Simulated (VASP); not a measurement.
# ScTaPb2O6 (Fm-3m) in VASP: further runs

Aim: see how the results for ScTaPb2O6 move with the level of theory and the settings. Levels: LDA, PBEsol. Tasks: phonons, dielectric tensor.

Everything below comes from runs of VASP 6.6.1. Logs are shortened: lines on timing, memory, paths and dates and some standing lists are left out, and cuts for length are marked.

**1. The crystal as given**

The structure is cubic, space group Fm-3m (No. 225). The conventional cell has a = 8.042 Å, b = 8.042 Å, c = 8.042 Å, α = 90.00°, β = 90.00°, γ = 90.00°. Around Sc (site symmetry m-3m) lie 6 O at 2.05 Å. Around Ta (site symmetry m-3m) lie 6 O at 1.97 Å. Around Pb (site symmetry -43m) lie 12 O at 2.84 Å. O (site symmetry 4mm) has 1 Ta at 1.97 Å and 1 Sc at 2.05 Å as nearest neighbours.

The cell comes from a database or a generator and needn't be the stable form of this composition.

**2. Phonons, LDA**

POSCAR reads:

```
ScTaPb2O6
1.0
   -0.0000000000      4.0209238392      4.0209238392
    4.0209238392     -0.0000000000      4.0209238392
    4.0209238392      4.0209238392      0.0000000000
  Sc              Ta              Pb              O
     1     1     2     6
Direct
     0.0000000000000000    0.0000000000000000    0.0000000000000000
     0.5000000000000000    0.5000000000000000    0.5000000000000000
     0.2500000000000000    0.2500000000000000    0.2500000000000000
     0.7500000000000000    0.7500000000000000    0.7500000000000000
     0.2552514568175495    0.2552514568175495    0.7447485431824504
     0.7447485431824504    0.7447485431824504    0.2552514568175495
     0.7447485431824504    0.2552514568175495    0.7447485431824504
     0.2552514568175495    0.7447485431824504    0.2552514568175495
     0.2552514568175495    0.7447485431824504    0.7447485431824504
     0.7447485431824504    0.2552514568175495    0.2552514568175495
```

INCAR.step1 reads:

```
ALGO = Fast
EDIFF = 1E-8
EDIFFG = -0.002
ENCUT = 600
IBRION = 2
ISIF = 3
ISMEAR = 0
KPAR = 2
LASPH = T
LCHARG = F
LREAL = F
LWAVE = F
NELM = 80
NSW = 40
PREC = Accurate
SIGMA = 0.03
```

INCAR.step2 reads:

```
ALGO = Fast
EDIFF = 1E-8
ENCUT = 600
IBRION = 6
ISIF = 2
ISMEAR = 0
KPAR = 2
LASPH = T
LCHARG = F
LREAL = F
LWAVE = F
NELM = 80
NFREE = 2
NSW = 1
POTIM = 0.015
PREC = Accurate
SIGMA = 0.03
```

KPOINTS reads:

```
k-points
0
Gamma
  6 6 6
```

Potentials or basis: VASP PAW LDA potentials, release 64 (Sc_sv, Ta_pv, Pb_d, O).

Launch:

```console
cat potpaw_LDA.64/Sc_sv/POTCAR potpaw_LDA.64/Ta_pv/POTCAR potpaw_LDA.64/Pb_d/POTCAR potpaw_LDA.64/O/POTCAR > POTCAR
cp INCAR.step1 INCAR
mpirun -np 2 vasp_std > vasp.out
cp CONTCAR POSCAR
cp INCAR.step2 INCAR
mpirun -np 2 vasp_std > vasp.out
```

OUTCAR:

```text
EDIFF = 1E-8
   ENCUT = 600
   IBRION = 6
   ISIF = 2
   ISMEAR = 0
   LASPH = T
   LREAL = F
   NELM = 80
   NFREE = 2
   NSW = 1
   POTIM = 0.015
   PREC = Accurate

 ion  position               nearest neighbor table
   1  0.000  0.000  0.000-   5 2.05   6 2.05   7 2.05   8 2.05   9 2.05  10 2.05   4 3.48   4 3.48
                             3 3.48   4 3.48   4 3.48   3 3.48   3 3.48   3 3.48
   2  0.500  0.500  0.500-   5 1.97   6 1.97   7 1.97   8 1.97   9 1.97  10 1.97   3 3.48   3 3.48
                             3 3.48   4 3.48   3 3.48   4 3.48   4 3.48   4 3.48
   3  0.250  0.250  0.250-   5 2.84   5 2.84   6 2.84   6 2.84   7 2.84   9 2.84  10 2.84   8 2.84
                             9 2.84   8 2.84   7 2.84  10 2.84   2 3.48   1 3.48   1 3.48   2 3.48
   4  0.750  0.750  0.750-   5 2.84   5 2.84   6 2.84   6 2.84   7 2.84  10 2.84   9 2.84   8 2.84
                            10 2.84   8 2.84   7 2.84   9 2.84   1 3.48   2 3.48   2 3.48   2 3.48
   5  0.255  0.255  0.745-   2 1.97   1 2.05   3 2.84   3 2.84   4 2.84   4 2.84
   6  0.745  0.745  0.255-   2 1.97   1 2.05   3 2.84   3 2.84   4 2.84   4 2.84
   7  0.745  0.255  0.745-   2 1.97   1 2.05   3 2.84   3 2.84   4 2.84   4 2.84
   8  0.255  0.745  0.255-   2 1.97   1 2.05   3 2.84   3 2.84   4 2.84   4 2.84
   9  0.255  0.745  0.745-   2 1.97   1 2.05   3 2.84   3 2.84   4 2.84   4 2.84
  10  0.745  0.255  0.255-   2 1.97   1 2.05   3 2.84   3 2.84   4 2.84   4 2.84

  LATTYP: Found a face centered cubic cell.
 ALAT       =     8.0418530423

  Lattice vectors:

 A1 = (   0.0000000000,   4.0209265211,   4.0209265211)
 A2 = (   4.0209265211,   0.0000000000,   4.0209265211)
 A3 = (   4.0209265211,   4.0209265211,   0.0000000000)

Analysis of symmetry for initial positions (statically):
=====================================================================
 Subroutine PRICEL returns:
 Original cell was already a primitive cell.

 Routine SETGRP: Setting up the symmetry group for a
 face centered cubic supercell.

 Subroutine GETGRP returns: Found 48 space group operations
 (whereof 48 operations were pure point group operations)
 out of a pool of 48 trial point group operations.

The static configuration has the point symmetry O_h .

Analysis of symmetry for dynamics (positions and initial velocities):
=====================================================================
[... 395 lines left out ...]
  ext. energy  EPLUGINS =         0.00000000
  ---------------------------------------------------
  free energy    TOTEN  =       -86.49977431 eV

  energy without entropy =      -86.49977431  energy(sigma->0) =      -86.49977431

 E-fermi :   4.9154     XC(G=0): -11.8709

 val. band max:        4.6897572075   @ k =   0.0000   0.5000   0.5000
 cond. band min:       7.1863188340   @ k =   0.5000   0.5000   0.0000
 fundamental gap:      2.4965616265
 Fermi energy:         4.9153601982

 k-point     1 :       0.0000    0.0000    0.0000
  band No.  band energies     occupation
      1     -41.5970      2.00000
      2     -29.0547      2.00000
      3     -29.0547      2.00000
      4     -29.0464      2.00000
      5     -20.7974      2.00000
      6     -20.7900      2.00000
[... 1285 lines left out ...]
     50       9.7204      0.00000
     51      10.1009      0.00000

 [... further k-points ...]

------------------------ aborting loop because EDIFF is reached ----------------------------------------

  FORCE on cell =-STRESS in cart. coord.  units (eV):
  Direction    XX          YY          ZZ          XY          YZ          ZX
  --------------------------------------------------------------------------------------
  -------------------------------------------------------------------------------------
  Total       -0.0546090     -0.0546090     -0.2174925      0.0000000      0.0000000     -0.0000000
  in kB       -0.6729241     -0.6729241     -2.6800723      0.0000000      0.0000000     -0.0000000
  external PRESSURE =      -1.3419735 kB  Pullay stress =       0.0000000 kB
[... 25 lines left out ...]
  FREE ENERGIE OF THE ION-ELECTRON SYSTEM (eV)
  ---------------------------------------------------
  free  energy   TOTEN  =       -86.4997743063 eV

  energy  without entropy=      -86.4997743063  energy(sigma->0) =      -86.49977431

 INTERNAL STRAIN TENSORS FROM DISPLACED ATOMS
 ============================================

 INTERNAL STRAIN TENSOR FOR ION    1 for displacements in x,y,z  (eV/Angst):
          X           Y           Z          XY          YZ          ZX
  --------------------------------------------------------------------------------
  x     0.00000     0.00000     0.00000     0.00000     0.00000     0.00000
  y     0.00000     0.00000     0.00000     0.00000     0.00000     0.00000
  z     0.00000     0.00000     0.00000     0.00000     0.00000     0.00000
[... 8 lines left out ...]
 INTERNAL STRAIN TENSOR FOR ION   10 for displacements in x,y,z  (eV/Angst):
          X           Y           Z          XY          YZ          ZX
  --------------------------------------------------------------------------------
  x    16.45596     4.07089     4.07089     0.00000     0.00000     0.00000
  y    -0.00000     0.00000     0.00000     2.75157     0.00000     0.00000
  z     0.00000    -0.00000     0.00000     0.00000     0.00000     2.75157

 Eigenvectors and eigenvalues of the dynamical matrix
   1 f  =   26.182756 THz   164.511107 2PiTHz  873.362726 cm-1   108.283129 meV
   2 f  =   18.791758 THz   118.072098 2PiTHz  626.825576 cm-1    77.716432 meV
   3 f  =   18.791758 THz   118.072098 2PiTHz  626.825576 cm-1    77.716432 meV
   4 f  =   17.848745 THz   112.146974 2PiTHz  595.370055 cm-1    73.816446 meV
   5 f  =   17.848745 THz   112.146974 2PiTHz  595.370055 cm-1    73.816446 meV
   6 f  =   17.848745 THz   112.146974 2PiTHz  595.370055 cm-1    73.816446 meV
[... 13 lines left out ...]
  20 f  =    0.005253 THz     0.033004 2PiTHz    0.175215 cm-1     0.021724 meV
  21 f  =    0.005253 THz     0.033004 2PiTHz    0.175215 cm-1     0.021724 meV
  22 f/i=    0.397582 THz     2.498082 2PiTHz   13.261909 cm-1     1.644266 meV
  23 f/i=    0.397582 THz     2.498082 2PiTHz   13.261909 cm-1     1.644266 meV
  24 f/i=    0.397582 THz     2.498082 2PiTHz   13.261909 cm-1     1.644266 meV
  25 f/i=    3.188870 THz    20.036262 2PiTHz  106.369259 cm-1    13.188101 meV
  26 f/i=    3.188870 THz    20.036262 2PiTHz  106.369259 cm-1    13.188101 meV
  27 f/i=    3.188870 THz    20.036262 2PiTHz  106.369259 cm-1    13.188101 meV
  28 f/i=    4.927331 THz    30.959334 2PiTHz  164.358071 cm-1    20.377794 meV
  29 f/i=    4.927331 THz    30.959334 2PiTHz  164.358071 cm-1    20.377794 meV
  30 f/i=    4.927331 THz    30.959334 2PiTHz  164.358071 cm-1    20.377794 meV

 ELASTIC MODULI CONTR FROM IONIC RELAXATION (kBar)
 Direction    XX          YY          ZZ          XY          YZ          ZX
 --------------------------------------------------------------------------------
 XX        -219.7668    -56.2447    -56.2447     -0.0000     -0.0000      0.0000
 YY         -56.2447   -219.7668    -56.2447      0.0000     -0.0000      0.0000
 ZZ         -56.2447    -56.2447   -219.7668      0.0000     -0.0000     -0.0000
 XY          -0.0000      0.0000      0.0000    -38.7803      0.0000     -0.0000
 YZ          -0.0000     -0.0000     -0.0000      0.0000    -38.7803      0.0000
 ZX           0.0000      0.0000     -0.0000     -0.0000     -0.0000    -38.7803
 --------------------------------------------------------------------------------
```

OUTCAR.step1:

```text
EDIFF = 1E-8
   EDIFFG = -0.002
   ENCUT = 600
   IBRION = 2
   ISIF = 3
   ISMEAR = 0
   LASPH = T
   LREAL = F
   NELM = 80
   NSW = 40
   PREC = Accurate

 ion  position               nearest neighbor table
[... 313 lines left out ...]
 Fermi energy:         4.9224510062

 k-point     1 :       0.0000    0.0000    0.0000
  band No.  band energies     occupation
      1     -41.6194      2.00000
      2     -29.0355      2.00000
      3     -29.0355      2.00000
      4     -29.0355      2.00000
      5     -20.8101      2.00000
      6     -20.8101      2.00000
[... 890 lines left out ...]
  FREE ENERGIE OF THE ION-ELECTRON SYSTEM (eV)
  ---------------------------------------------------
  free  energy   TOTEN  =       -86.5024923299 eV

  energy  without entropy=      -86.5024923299  energy(sigma->0) =      -86.50249233

 reached required accuracy - stopping structural energy minimisation
```

OSZICAR.step1:

```text
N       E                     dE             d eps       ncg     rms          rms(c)
DAV:   1     0.138222218798E+04    0.13822E+04   -0.44898E+04  1632   0.222E+03
DAV:   2     0.170528058580E+03   -0.12117E+04   -0.11849E+04  1649   0.651E+02
DAV:   3    -0.815076415760E+02   -0.25204E+03   -0.24364E+03  2235   0.282E+02
[... 55 lines left out ...]
       N       E                     dE             d eps       ncg     rms          rms(c)
DAV:   1    -0.865024920007E+02   -0.61872E-06   -0.23842E-04  1928   0.693E-02    0.946E-03
RMM:   2    -0.865024922308E+02   -0.23009E-06   -0.59410E-06  1981   0.191E-02    0.647E-03
RMM:   3    -0.865024923241E+02   -0.93287E-07   -0.14405E-06  1944   0.731E-03    0.314E-03
RMM:   4    -0.865024923309E+02   -0.68485E-08   -0.21422E-07  1836   0.359E-03    0.102E-03
RMM:   5    -0.865024923299E+02    0.10768E-08   -0.42140E-08  1235   0.185E-03
   3 F= -.86502492E+02 E0= -.86502492E+02  d E =-.748181E-06
```

It took 39 min on 2 MPI ranks of Intel Xeon 6975P-C (Granite Rapids), shared host; peak memory 0.84 GiB.

What came out:

| Item | Value |
| --- | --- |
| Highest phonon frequency at Γ, LO-TO splitting left out | 873 cm⁻¹ |
| Most unstable mode | 164i cm⁻¹ |

Phonon frequencies in cm⁻¹ (negative: imaginary):
```csv
q point,frequencies
"(0.000, 0.000, 0.000)",-164 -164 -164 -106 -106 -106 -13 -13 -13 0 0 0 142 142 142 169 169 169 333 333 333 336 336 336 595 595 595 627 627 873
```

Caveat: some modes are imaginary. The run has no spin-orbit coupling, so splittings on Pb, Ta are missing.

**3. Dielectric tensor, LDA**

INCAR reads:

```
ALGO = Fast
EDIFF = 1E-8
ENCUT = 600
ISIF = 2
ISMEAR = 0
KPAR = 2
LASPH = T
LCHARG = F
LEPSILON = T
LREAL = F
LWAVE = F
NELM = 80
PREC = Accurate
SIGMA = 0.03
```

KPOINTS reads:

```
k-points
0
Monkhorst-Pack
  8 8 8
```

POSCAR reads:

```
ScTaPb2O6                               
1.0
    0.0000000000      4.0209265211      4.0209265211
    4.0209265211      0.0000000000      4.0209265211
    4.0209265211      4.0209265211      0.0000000000
  Sc              Ta              Pb              O             
     1     1     2     6
Direct
     0.0000000000000000    0.0000000000000000    0.0000000000000000
     0.5000000000000000    0.5000000000000000    0.5000000000000000
     0.2500000000000000    0.2500000000000000    0.2500000000000000
     0.7500000000000000    0.7500000000000000    0.7500000000000000
     0.2552606613377596    0.2552606613377596    0.7447393386622404
     0.7447393386622404    0.7447393386622404    0.2552606613377596
     0.7447393386622404    0.2552606613377596    0.7447393386622404
     0.2552606613377596    0.7447393386622404    0.2552606613377596
     0.2552606613377596    0.7447393386622404    0.7447393386622404
     0.7447393386622404    0.2552606613377596    0.2552606613377596
```

Potentials or basis: VASP PAW LDA potentials, release 64 (Sc_sv, Ta_pv, Pb_d, O).

Launch:

```console
cat potpaw_LDA.64/Sc_sv/POTCAR potpaw_LDA.64/Ta_pv/POTCAR potpaw_LDA.64/Pb_d/POTCAR potpaw_LDA.64/O/POTCAR > POTCAR
mpirun -np 2 vasp_std > vasp.out
```

OUTCAR:

```text
EDIFF = 1E-8
   ENCUT = 600
   ISIF = 2
   ISMEAR = 0
   LASPH = T
   LEPSILON = T
   LREAL = F
   NELM = 80
   PREC = Accurate

 ion  position               nearest neighbor table
   1  0.000  0.000  0.000-   5 2.05   6 2.05   7 2.05   8 2.05   9 2.05  10 2.05   4 3.48   4 3.48
                             3 3.48   4 3.48   4 3.48   3 3.48   3 3.48   3 3.48
   2  0.500  0.500  0.500-   5 1.97   6 1.97   7 1.97   8 1.97   9 1.97  10 1.97   3 3.48   3 3.48
                             3 3.48   4 3.48   3 3.48   4 3.48   4 3.48   4 3.48
   3  0.250  0.250  0.250-   5 2.84   8 2.84  10 2.84   5 2.84   7 2.84   9 2.84   6 2.84   8 2.84
                             9 2.84   6 2.84   7 2.84  10 2.84   2 3.48   1 3.48   1 3.48   2 3.48
   4  0.750  0.750  0.750-   5 2.84   8 2.84   9 2.84   5 2.84   7 2.84  10 2.84   6 2.84   8 2.84
                            10 2.84   6 2.84   7 2.84   9 2.84   1 3.48   2 3.48   2 3.48   2 3.48
   5  0.255  0.255  0.745-   2 1.97   1 2.05   3 2.84   3 2.84   4 2.84   4 2.84
   6  0.745  0.745  0.255-   2 1.97   1 2.05   3 2.84   3 2.84   4 2.84   4 2.84
   7  0.745  0.255  0.745-   2 1.97   1 2.05   3 2.84   3 2.84   4 2.84   4 2.84
   8  0.255  0.745  0.255-   2 1.97   1 2.05   3 2.84   3 2.84   4 2.84   4 2.84
   9  0.255  0.745  0.745-   2 1.97   1 2.05   3 2.84   3 2.84   4 2.84   4 2.84
  10  0.745  0.255  0.255-   2 1.97   1 2.05   3 2.84   3 2.84   4 2.84   4 2.84

  LATTYP: Found a face centered cubic cell.
 ALAT       =     8.0418530422

  Lattice vectors:

 A1 = (   0.0000000000,   4.0209265211,   4.0209265211)
 A2 = (   4.0209265211,   0.0000000000,   4.0209265211)
 A3 = (   4.0209265211,   4.0209265211,   0.0000000000)

Analysis of symmetry for initial positions (statically):
=====================================================================
 Subroutine PRICEL returns:
[... 1575 lines left out ...]
           0.000000     0.000000     6.986893
 ------------------------------------------------------

 PIEZOELECTRIC TENSOR (including local field effects)  for field in x, y, z        (e  Angst)
          XX          YY          ZZ          XY          YZ          ZX
  --------------------------------------------------------------------------------
  x     0.00000     0.00000     0.00000     0.00000     0.00000     0.00000
  y     0.00000     0.00000     0.00000     0.00000     0.00000     0.00000
  z     0.00000     0.00000     0.00000     0.00000     0.00000     0.00000

 PIEZOELECTRIC TENSOR (including local field effects)  for field in x, y, z        (C/m^2)
          XX          YY          ZZ          XY          YZ          ZX
  --------------------------------------------------------------------------------
  x     0.00000     0.00000     0.00000     0.00000     0.00000     0.00000
  y     0.00000     0.00000     0.00000     0.00000     0.00000     0.00000
  z     0.00000     0.00000     0.00000     0.00000     0.00000     0.00000

 BORN EFFECTIVE CHARGES (including local field effects) (in |e|, cummulative output)
 ---------------------------------------------------------------------------------
 ion    1
    1     4.91741    -0.00000    -0.00000
    2    -0.00000     4.91741    -0.00000
    3    -0.00000     0.00000     4.91741
 ion    2
    1     6.83002    -0.00000    -0.00000
    2    -0.00000     6.83002    -0.00000
    3    -0.00000     0.00000     6.83002
 ion    3
    1     3.91744    -0.00000    -0.00000
    2     0.00000     3.91744     0.00000
    3     0.00000    -0.00000     3.91744
 ion    4
    1     3.91744    -0.00000    -0.00000
    2     0.00000     3.91744    -0.00000
    3     0.00000    -0.00000     3.91744
 ion    5
[... 8 lines left out ...]
    1    -2.50223     0.00000     0.00000
    2    -0.00000    -4.78671    -0.00000
    3     0.00000     0.00000    -2.50223
 ion    8
    1    -2.50223     0.00000    -0.00000
    2    -0.00000    -4.78671    -0.00000
    3     0.00000     0.00000    -2.50223
 ion    9
    1    -4.78671    -0.00000    -0.00000
    2     0.00000    -2.50223     0.00000
    3     0.00000    -0.00000    -2.50223
 ion   10
    1    -4.78671    -0.00000    -0.00000
    2     0.00000    -2.50223     0.00000
    3     0.00000    -0.00000    -2.50223
```

Run time: 79 min. Hardware: 2 MPI ranks of Intel Xeon 6975P-C (Granite Rapids), shared host; peak memory 2.4 GiB.

Results:

| Property | Result |
| --- | --- |
| Electronic dielectric tensor (diagonal) | 6.99 |
| Born charges (mean of the diagonal) | Sc +4.92; Ta +6.83; Pb +3.92; O -3.26 e |

Electronic dielectric tensor:
```
6.99 0.00 0.00
0.00 6.99 0.00
0.00 0.00 6.99
```

Born effective charge tensors (e):
atom 1, Sc
```
4.92 0.00 0.00
0.00 4.92 0.00
0.00 0.00 4.92
```
atom 2, Ta
```
6.83 0.00 0.00
0.00 6.83 0.00
0.00 0.00 6.83
```
atom 3, Pb
```
3.92 0.00 0.00
0.00 3.92 0.00
0.00 0.00 3.92
```
atom 4, Pb
```
3.92 0.00 0.00
0.00 3.92 0.00
0.00 0.00 3.92
```
atom 5, O
```
-2.50  0.00  0.00
 0.00 -2.50  0.00
 0.00  0.00 -4.79
```
atom 6, O
```
-2.50  0.00  0.00
 0.00 -2.50  0.00
 0.00  0.00 -4.79
```
atom 7, O
```
-2.50  0.00  0.00
 0.00 -4.79  0.00
 0.00  0.00 -2.50
```
atom 8, O
```
-2.50  0.00  0.00
 0.00 -4.79  0.00
 0.00  0.00 -2.50
```
atom 9, O
```
-4.79  0.00  0.00
 0.00 -2.50  0.00
 0.00  0.00 -2.50
```
atom 10, O
```
-4.79  0.00  0.00
 0.00 -2.50  0.00
 0.00  0.00 -2.50
```

(Continued in part 2 of 2.)
